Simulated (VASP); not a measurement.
# Si in VASP: further runs

The runs below take Si through single point, with PBE.

All numbers are computed with VASP 6.6.1; they aren't measurements. Logs are shortened: lines on timing, memory, paths and dates and some standing lists are left out, and cuts for length are marked.

## Step 1: The cell of the first run

Symmetry: C2/m, No. 12, monoclinic system. Conventional cell: a = 6.699 Å, b = 3.868 Å, c = 3.868 Å, α = 90.00°, β = 125.26°, γ = 90.00°. Within 3.0 Å of Si (site symmetry m) lie 4 Si at 2.23 to 2.51 Å.

## Step 2: Single point, PBE (mode 4 frozen in at -0.060 Å and mode 5 at -0.060 Å (largest displacements))

INCAR reads:

```
SYSTEM = Si
PREC = Accurate
ENCUT = 520
EDIFF = 1E-6
ISMEAR = 0
SIGMA = 0.05
LREAL = .FALSE.
LASPH = .TRUE.
NELM = 60
ALGO = Normal
ISIF = 2
LWAVE = .FALSE.
LCHARG = .FALSE.
GGA = PE
NBANDS = 11
```

KPOINTS reads:

```
regular mesh
0
G
  8 8 8
  0 0 0
```

POSCAR reads:

```
Si
1.0
    0.0000000000      2.7348812168      2.7348812168
    2.7348812168      0.0000000000      2.7348812168
    2.7348812168      2.7348812168      0.0000000000
Si
2
Direct
    0.5000000000      0.5000000000      0.4780612044
    0.7500000000      0.7500000000      0.7719387956
```

Potentials or basis: VASP PAW PBE potentials, release 64 (Si).

Started as:

```console
$ cat potpaw_PBE.64/Si/POTCAR > POTCAR
$ mpirun -np 1 vasp_std > vasp.out
```

OUTCAR:

```text
SYSTEM = Si
   PREC = Accurate
   ENCUT = 520
   EDIFF = 1E-6
   ISMEAR = 0
   LREAL = .FALSE.
   LASPH = .TRUE.
   NELM = 60
   ISIF = 2
   GGA = PE

 ion  position               nearest neighbor table
   1  0.500  0.500  0.478-   2 2.23   2 2.37   2 2.37   2 2.51
   2  0.750  0.750  0.772-   1 2.23   1 2.37   1 2.37   1 2.51

  LATTYP: Found a face centered cubic cell.
 ALAT       =     5.4697624336

  Lattice vectors:

 A1 = (   0.0000000000,   2.7348812168,   2.7348812168)
 A2 = (   2.7348812168,   0.0000000000,   2.7348812168)
 A3 = (   2.7348812168,   2.7348812168,   0.0000000000)

Analysis of symmetry for initial positions (statically):
=====================================================================
 Subroutine PRICEL returns:
 Original cell was already a primitive cell.

 Routine SETGRP: Setting up the symmetry group for a
 face centered cubic supercell.

 Subroutine GETGRP returns: Found  4 space group operations
 (whereof  2 operations were pure point group operations)
 out of a pool of 48 trial point group operations.

The static configuration has the point symmetry C_1h.
 The point group associated with its full space group is C_2h.

Analysis of symmetry for dynamics (positions and initial velocities):
=====================================================================
 Subroutine PRICEL returns:
 Original cell was already a primitive cell.

 Routine SETGRP: Setting up the symmetry group for a
 face centered cubic supercell.

 Subroutine GETGRP returns: Found  4 space group operations
 (whereof  2 operations were pure point group operations)
 out of a pool of 48 trial point group operations.

The dynamic configuration has the point symmetry C_1h.
 The point group associated with its full space group is C_2h.

 Subroutine INISYM returns: Found  4 space group operations
 (whereof  2 operations are pure point group operations),
 and found     1 'primitive' translations

----------------------------------------------------------------------------------------

                                     Primitive cell

  volume of cell :      40.9115

  direct lattice vectors                    reciprocal lattice vectors
     0.000000000  2.734881217  2.734881217    -0.182823297  0.182823297  0.182823297
     2.734881217  0.000000000  2.734881217     0.182823297 -0.182823297  0.182823297
     2.734881217  2.734881217  0.000000000     0.182823297  0.182823297 -0.182823297

  length of vectors
     3.867706108  3.867706108  3.867706108     0.316659239  0.316659239  0.316659239

  position of ions in fractional coordinates (direct lattice)
     0.500000000  0.500000000  0.478061204
     0.750000000  0.750000000  0.771938796

  ion indices of the primitive-cell ions
   primitive index   ion index
                 1           1
                 2           2

----------------------------------------------------------------------------------------

 KPOINTS: regular mesh

Automatic generation of k-mesh.
 Grid dimensions read from file:
 generate k-points for:    8    8    8

 Generating k-lattice:

  Cartesian coordinates                     Fractional coordinates (reciprocal lattice)
    -0.022852912  0.022852912  0.022852912     0.125000000  0.000000000  0.000000000
     0.022852912 -0.022852912  0.022852912     0.000000000  0.125000000  0.000000000
     0.022852912  0.022852912 -0.022852912     0.000000000  0.000000000  0.125000000

  Length of vectors
     0.039582405  0.039582405  0.039582405

  Shift w.r.t. Gamma in fractional coordinates (k-lattice)
     0.000000000  0.000000000  0.000000000

 Subroutine IBZKPT returns following result:
 ===========================================

 Found    150 irreducible k-points:

 Following reciprocal coordinates:
            Coordinates               Weight
  0.000000  0.000000  0.000000      1.000000
  0.125000  0.000000  0.000000      4.000000
  0.000000  0.000000  0.125000      2.000000
  0.125000  0.125000  0.125000      2.000000
  0.250000  0.000000  0.000000      4.000000
  0.000000  0.000000  0.250000      2.000000
[... 16 lines left out ...]
  0.375000  0.125000  0.000000      4.000000
  0.000000  0.375000  0.125000      4.000000
 [... further k-points ...]
   k-points           NKPTS =    150   k-points in BZ     NKDIM =    150   number of bands    NBANDS=     11
   number of dos      NEDOS =    301   number of ions     NIONS =      2
   total plane-waves  NPLWV =  27000
   dimension x,y,z NGX =    30 NGY =   30 NGZ =   30
   dimension x,y,z NGXF=    60 NGYF=   60 NGZF=   60
   ions per type =               2
   NGX,Y,Z   is equivalent  to a cutoff of  12.89, 12.89, 12.89 a.u.
   NGXF,Y,Z  is equivalent  to a cutoff of  25.79, 25.79, 25.79 a.u.
 SYSTEM =  Si
   PREC   = accura    normal or accurate (medium, high low for compatibility)
   ISTART =      0    job   : 0-new  1-cont  2-samecut
   ICHARG =      2    charge: 1-file 2-atom 10-const
   ISPIN  =      1    spin polarized calculation?
   LNONCOLLINEAR =      F non collinear calculations
   LSORBIT =      F    spin-orbit coupling
   LASPH  =      T    aspherical Exc in radial PAW
   ENCUT  =  520.0 eV  38.22 Ry    6.18 a.u.   7.19  7.19  7.19*2*pi/ulx,y,z
   NELM   =     60;   NELMIN=  2; NELMDL= -5     # of ELM steps
   EDIFF  = 0.1E-05   stopping-criterion for ELM
   LREAL  =      F    real-space projection
   EDIFFG = 0.1E-04   stopping-criterion for IOM
   NSW    =      0    number of steps for IOM
   IBRION =     -1    ionic relax: 0-MD 1-quasi-New 2-CG
   NFREE  =      0    steps in history (QN), initial steepest desc. (CG)
   ISIF   =      2    stress and relaxation
   ISYM   =      2    0-nonsym 1-usesym 2-fastsym
   POTIM  = 0.5000    time-step for ionic-motion
   TEBEG  =    0.0;   TEEND  =   0.0 temperature during run
   PSTRESS=    0.0 pullay stress
   NELECT =       8.0000    total number of electrons
   NUPDOWN=      -1.0000    fix difference up-down
   EMIN   =  10.00;   EMAX   =-10.00  energy-range for DOS
   EFERMI =   0.00;   METHOD = LEGACY
   ISMEAR =     0;   SIGMA  =   0.05  broadening in eV -4-tet -1-fermi 0-gaus
   EFERMI_NEDOS =   21; number of points for ismear=-14 and -15
   IALGO  =     38    algorithm
   IMIX   =      4    mixing-type and parameters
     AMIX     =   0.40;   BMIX     =  1.00
     AMIX_MAG =   1.60;   BMIX_MAG =  1.00
  volume/ion in A,a.u.               =      20.46       138.04
  Fermi-wavevector in a.u.,A,eV,Ry     =   0.950218  1.795651 12.284881  0.902913
  Thomas-Fermi vector in A             =   2.078574
   LORBIT       =      0    0 simple, 1 ext, 2 COOP (PROOUT), +10 PAW based schemes
   GGA     = PE    functional components
   LHFCALC =     F    Hartree Fock is set to
   AEXX    =    0.0000 exact exchange contribution
   IVDW    =     0    specifies the selected vdW correction
   LEPSILON=     F    determine dielectric tensor
   LRPA    =     F    only Hartree local field effects (RPA)
 non-spin polarized calculation
 Gauss-broadening in eV      SIGMA  =   0.05
  energy-cutoff  :      520.00
  volume of cell :       40.91
 maximum number of plane-waves:      1124
 NGX is ok and might be reduce to    30
   NGX = 15   NGY = 15   NGZ = 15

 number of electron       8.0000000 magnetization

 Free energy of the ion-electron system (eV)
  ---------------------------------------------------
  ext. energy  EPLUGINS =         0.00000000
  ---------------------------------------------------
  free energy    TOTEN  =       -10.65977644 eV

  energy without entropy =      -10.65965128  energy(sigma->0) =      -10.65971386

 E-fermi :   6.0405     XC(G=0):  -9.3299

 val. band max:        6.0396497014   @ k =   0.0000   0.5000   0.5000
 cond. band min:       6.1405322624   @ k =   0.0000   0.3750   0.3750
 fundamental gap:      0.1008825610
 Fermi energy:         6.0404829208

 k-point     1 :       0.0000    0.0000    0.0000
  band No.  band energies     occupation
      1      -6.2333      2.00000
      2       4.8313      2.00000
      3       5.6407      2.00000
      4       6.4336      0.00000
      5       7.6766      0.00000
      6       8.0522      0.00000
      7       8.6310      0.00000
      8       8.7087      0.00000
      9      13.3142      0.00000
     10      13.3931      0.00000
     11      13.4028      0.00000

 k-point     2 :       0.1250    0.0000    0.0000
  band No.  band energies     occupation
      1      -6.0341      2.00000
      2       3.8869      2.00000
      3       4.8504      2.00000
      4       5.9531      1.98650
      5       7.9004      0.00000
      6       8.2261      0.00000
      7       8.9773      0.00000
      8      10.1308      0.00000
      9      12.8266      0.00000
     10      12.8725      0.00000
     11      14.2296      0.00000

 k-point     3 :       0.0000    0.0000    0.1250
  band No.  band energies     occupation
      1      -6.0261      2.00000
      2       3.4942      2.00000
      3       5.2947      2.00000
      4       5.9252      1.99889
      5       8.2081      0.00000
      6       8.4443      0.00000
      7       8.6264      0.00000
      8       9.9949      0.00000
      9      12.6991      0.00000
     10      12.7752      0.00000
     11      14.1840      0.00000

 k-point     4 :       0.1250    0.1250    0.1250
  band No.  band energies     occupation
      1      -6.0418      2.00000
      2       4.3388      2.00000
      3       4.8179      2.00000
      4       5.4001      2.00000
      5       7.7717      0.00000
      6       8.3297      0.00000
      7       8.9205      0.00000
      8      10.2620      0.00000
      9      12.9242      0.00000
     10      13.0479      0.00000
     11      14.2574      0.00000
[... 239 lines left out ...]
 k-point    22 :       0.2500    0.2500    0.1250
  band No.  band energies     occupation
      1      -5.5345      2.00000
      2       2.8880      2.00000
      3       3.7504      2.00000
      4       4.3746      2.00000
      5       7.6751      0.00000
      6       9.4027      0.00000
      7       9.6517      0.00000
      8      10.1889      0.00000
      9      13.2934      0.00000
     10      14.2076      0.00000
     11      15.6389      0.00000

 k-point    23 :       0.3750    0.1250    0.0000
  band No.  band energies     occupation
      1      -4.7182      2.00000
      2       0.3440      2.00000
      3       3.5193      2.00000
      4       4.3987      2.00000
      5       7.7158      0.00000
      6       8.9772      0.00000
      7      10.3153      0.00000
      8      11.0354      0.00000
      9      14.5391      0.00000
     10      15.1047      0.00000
     11      15.4080      0.00000

 k-point    24 :       0.0000    0.3750    0.1250
  band No.  band energies     occupation
      1      -4.7346      2.00000
      2       0.4574      2.00000
      3       3.3296      2.00000
      4       4.4304      2.00000
      5       7.8919      0.00000
      6       9.2849      0.00000
      7       9.8179      0.00000
      8      10.7927      0.00000
      9      14.9288      0.00000
     10      15.2268      0.00000
     11      15.3936      0.00000

 [... further k-points ...]
[... 5 lines left out ...]
  --------------------------------------------------------------------------------------
  -------------------------------------------------------------------------------------
  Total        0.1480211      0.1480211      0.3843223      0.2899602     -1.1171539     -1.1171539
  in kB        5.7968049      5.7968049     15.0508415     11.3554290    -43.7500120    -43.7500120
  external PRESSURE =       8.8814837 kB  Pullay stress =       0.0000000 kB

 VOLUME and BASIS-vectors are now :
 -----------------------------------------------------------------------------
  energy-cutoff  :      520.00
  volume of cell :       40.91
      direct lattice vectors                 reciprocal lattice vectors
     0.000000000  2.734881217  2.734881217    -0.182823297  0.182823297  0.182823297
     2.734881217  0.000000000  2.734881217     0.182823297 -0.182823297  0.182823297
     2.734881217  2.734881217  0.000000000     0.182823297  0.182823297 -0.182823297

 POSITION                                       TOTAL-FORCE (eV/Angst)
 -----------------------------------------------------------------------------------
      2.67488      2.67488      2.73488         1.548235      1.548235     -0.495622
      4.16232      4.16232      4.10232        -1.548235     -1.548235      0.495622
 -----------------------------------------------------------------------------------
    total drift:                                0.000000      0.000000     -0.000000

  FREE ENERGIE OF THE ION-ELECTRON SYSTEM (eV)
  ---------------------------------------------------
  free  energy   TOTEN  =       -10.6597764396 eV

  energy  without entropy=      -10.6596512801  energy(sigma->0) =      -10.65971386
```

It took 26 s on 1 thread of Intel Xeon 6975P-C (Granite Rapids), shared host; peak memory 0.19 GiB.

What came out:

```
Free energy            : -10.6598 eV
Pressure               : 0.9 GPa
Largest force          : 2.245 eV/Å
Band gap on the k mesh : zero (band 4 reaches 6.43 eV, above the bottom of band 5 at 6.04 eV)
```

Forces in eV/Å, atoms in the order of the input:
```
Si   1.548  1.548 -0.496
Si  -1.548 -1.548  0.496
```

Caveat: the cell differs from its parent crystal (mode 4 frozen in at -0.060 Å and mode 5 at -0.060 Å (largest displacements)); forces of over 1 eV/Å act on the atoms, so gaps and moduli don't describe the material at rest.

## Step 3: Single point, PBE (mode 4 frozen in at -0.048 Å and mode 5 at -0.048 Å (largest displacements))

INCAR reads:

```
PREC = Accurate
ENCUT = 520
EDIFF = 1E-6
ISMEAR = 0
SIGMA = 0.05
LREAL = False
LASPH = True
NELM = 100
ALGO = Normal
ISIF = 2
LWAVE = False
LCHARG = False
GGA = PE
NBANDS = 11
```

KPOINTS reads:

```
regular mesh
0
Gamma
  8 8 8
```

POSCAR reads:

```
Si
1.0
    0.0000000000      2.7348812168      2.7348812168
    2.7348812168      0.0000000000      2.7348812168
    2.7348812168      2.7348812168      0.0000000000
Si
2
Direct
    0.5000000000      0.5000000000      0.4824489635
    0.7500000000      0.7500000000      0.7675510365
```

Potentials or basis: VASP PAW PBE potentials, release 64 (Si).

Started as:

```console
$ cat potpaw_PBE.64/Si/POTCAR > POTCAR
$ mpirun -np 1 vasp_std > vasp.out
```

Run time: 26 s. Hardware: 1 thread of Intel Xeon 6975P-C (Granite Rapids), shared host; peak memory 0.19 GiB.

The run converged. Its results:

| Quantity | Value |
| --- | --- |
| Free energy | -10.7266 eV |
| Pressure | 0.5 GPa |
| Largest force | 1.775 eV/Å |
| Band gap on the k mesh | zero (band 4 reaches 6.27 eV, above the bottom of band 5 at 6.11 eV) |

Forces in eV/Å, atoms in the order of the input:
```
Si   1.235  1.235 -0.320
Si  -1.235 -1.235  0.320
```

Stress tensor (GPa, compression positive):
```
 0.34  0.73 -3.48
 0.73  0.34 -3.48
-3.48 -3.48  0.93
```

Levels at points of the mesh, in eV from the Fermi level:
```csv
k point,band 1,band 2,band 3,band 4,band 5,band 6,band 7,band 8,band 9
"(0.00, 0.00, 0.00)",-12.33,-1.12,-0.48,0.16,1.67,1.99,2.44,2.61,7.21
"(0.50, 0.00, 0.00)",-10.07,-7.36,-2.07,-1.24,0.93,2.34,3.33,7.15,9.95
"(0.00, 0.00, 0.50)",-9.82,-7.85,-1.80,-1.35,1.10,2.75,3.29,7.34,9.56
"(0.50, 0.50, 0.50)",-10.25,-6.93,-2.04,-1.53,0.83,2.38,2.98,7.02,10.40
"(0.50, 0.50, 0.00)",-8.33,-8.23,-3.29,-3.22,0.18,0.26,9.45,9.52,10.18
"(0.00, 0.50, 0.50)",-8.56,-7.96,-3.45,-3.13,0.00,0.46,9.38,9.53,10.28
```

Caveat: the cell differs from its parent crystal (mode 4 frozen in at -0.048 Å and mode 5 at -0.048 Å (largest displacements)); forces of over 1 eV/Å act on the atoms, so gaps and moduli don't describe the material at rest.

## Step 4: Single point, PBE (mode 4 frozen in at -0.060 Å and mode 5 at -0.036 Å (largest displacements))

INCAR reads:

```
PREC = Accurate
ENCUT = 520
EDIFF = 1E-7
ISMEAR = 0
SIGMA = 0.05
LREAL = F
LASPH = T
NELM = 80
ALGO = Normal
ISIF = 2
LWAVE = F
LCHARG = F
GGA = PE
NBANDS = 11
```

KPOINTS reads:

```
Automatic mesh
0
Gamma
  8 8 8
```

POSCAR reads:

```
Si
1.0
    0.0000000000      2.7348812168      2.7348812168
    2.7348812168      0.0000000000      2.7348812168
    2.7348812168      2.7348812168      0.0000000000
Si
2
Direct
    0.5043877591      0.4956122409      0.4824489635
    0.7456122409      0.7543877591      0.7675510365
```

Started as:

```console
$ cat potpaw_PBE.64/Si/POTCAR > POTCAR
$ mpirun -np 1 vasp_std > vasp.out
```

Wall time 47 s (1 thread of Intel Xeon 6975P-C (Granite Rapids), shared host); peak memory 0.22 GiB.

It converged, with:

```yaml
Free_energy: -10.7195 eV
Pressure: 0.6 GPa
Largest_force: 1.817 eV/Å
Band_gap_on_the_k_mesh: zero (band 4 reaches 6.28 eV, above the bottom of band 5 at 6.06 eV)
```

Forces on the atoms (eV/Å):
```
Si   1.528  0.937 -0.299
Si  -1.528 -0.937  0.299
```

Stress tensor (GPa, compression positive):
```
 0.05  0.68 -2.59
 0.68  0.68 -4.37
-2.59 -4.37  0.99
```

Levels at points of the mesh, in eV from the Fermi level:
```csv
k point,band 1,band 2,band 3,band 4,band 5,band 6,band 7,band 8,band 9
"(0.00, 0.00, 0.00)",-12.32,-1.14,-0.46,0.19,1.67,1.99,2.46,2.62,7.21
"(0.50, 0.00, 0.00)",-10.11,-7.24,-2.11,-1.24,0.91,2.31,3.30,7.12,10.04
"(0.00, 0.50, 0.00)",-10.01,-7.47,-2.02,-1.21,0.97,2.38,3.40,7.20,9.85
"(0.00, 0.00, 0.50)",-9.81,-7.84,-1.80,-1.32,1.11,2.73,3.33,7.35,9.56
"(0.50, 0.50, 0.50)",-10.25,-6.92,-2.05,-1.49,0.83,2.36,3.01,7.02,10.39
"(0.50, 0.50, 0.00)",-8.32,-8.23,-3.28,-3.21,0.19,0.27,9.47,9.53,10.18
"(0.00, 0.50, 0.50)",-8.62,-7.86,-3.49,-3.09,-0.04,0.54,9.35,9.54,10.34
"(0.50, 0.00, 0.50)",-8.49,-8.03,-3.38,-3.14,0.06,0.41,9.42,9.53,10.24
```

Caveat: the cell differs from its parent crystal (mode 4 frozen in at -0.060 Å and mode 5 at -0.036 Å (largest displacements)); forces of over 1 eV/Å act on the atoms, so gaps and moduli don't describe the material at rest.
